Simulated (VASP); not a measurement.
A run of VASP 6.6.1 is set up as follows.

File INCAR:

```
ALGO = Normal
EDIFF = 1E-6
ENCUT = 400
GGA = PS
GGA_COMPAT = False
ISIF = 2
ISMEAR = 0
LASPH = True
LCHARG = False
LREAL = False
LWAVE = False
NBANDS = 25
NELM = 120
PREC = Accurate
SIGMA = 0.05
```

The input KPOINTS:

```
k-points
0
Gamma
  2 2 2
```

The input POSCAR:

```
SrAl2
1.0
    0.0000000000      4.1287470000      4.1287470000
    4.1287470000      0.0000000000      4.1287470000
    4.1287470000      4.1287470000      0.0000000000
Sr Al
2 4
Direct
    0.4945058392      0.4950980285      0.5069246190
    0.7558168374      0.7525003348      0.7467121381
    0.1175050203      0.1289603117      0.1167679928
    0.6205121069      0.1273775070      0.1145222752
    0.1298947356      0.6283246467      0.1328799028
    0.1310399983      0.1231368742      0.6240195875
```

Potentials or basis: VASP PAW PBE potentials, release 64 (Sr_sv, Al).

The run is started by

```sh
$ cat potpaw_PBE.64/Sr_sv/POTCAR potpaw_PBE.64/Al/POTCAR > POTCAR
$ mpirun -np 1 vasp_std > vasp.out
```

Task: What does it give for the largest force?

Result: 0.417 eV/Å.

Task: What does it give for the band gap on the k mesh?

Result: Zero (bands 16 and 17 overlap by 2.08 eV).

Stress tensor (GPa, compression positive):
```
-1.01  1.23  0.12
 1.23 -0.95 -0.13
 0.12 -0.13 -0.94
```

Caveat: the k points lie up to 0.66 Å⁻¹ apart, too coarse for converged energies and pressures of a metal; the PAW data sets were made with another functional, which shifts forces and pressure a little.

Time and hardware: the PBEsol single point behind this (6 atoms in its input) took 18 s of wall time on one MPI rank of AMD EPYC 7R13 (Zen 3). The host was shared with other jobs.
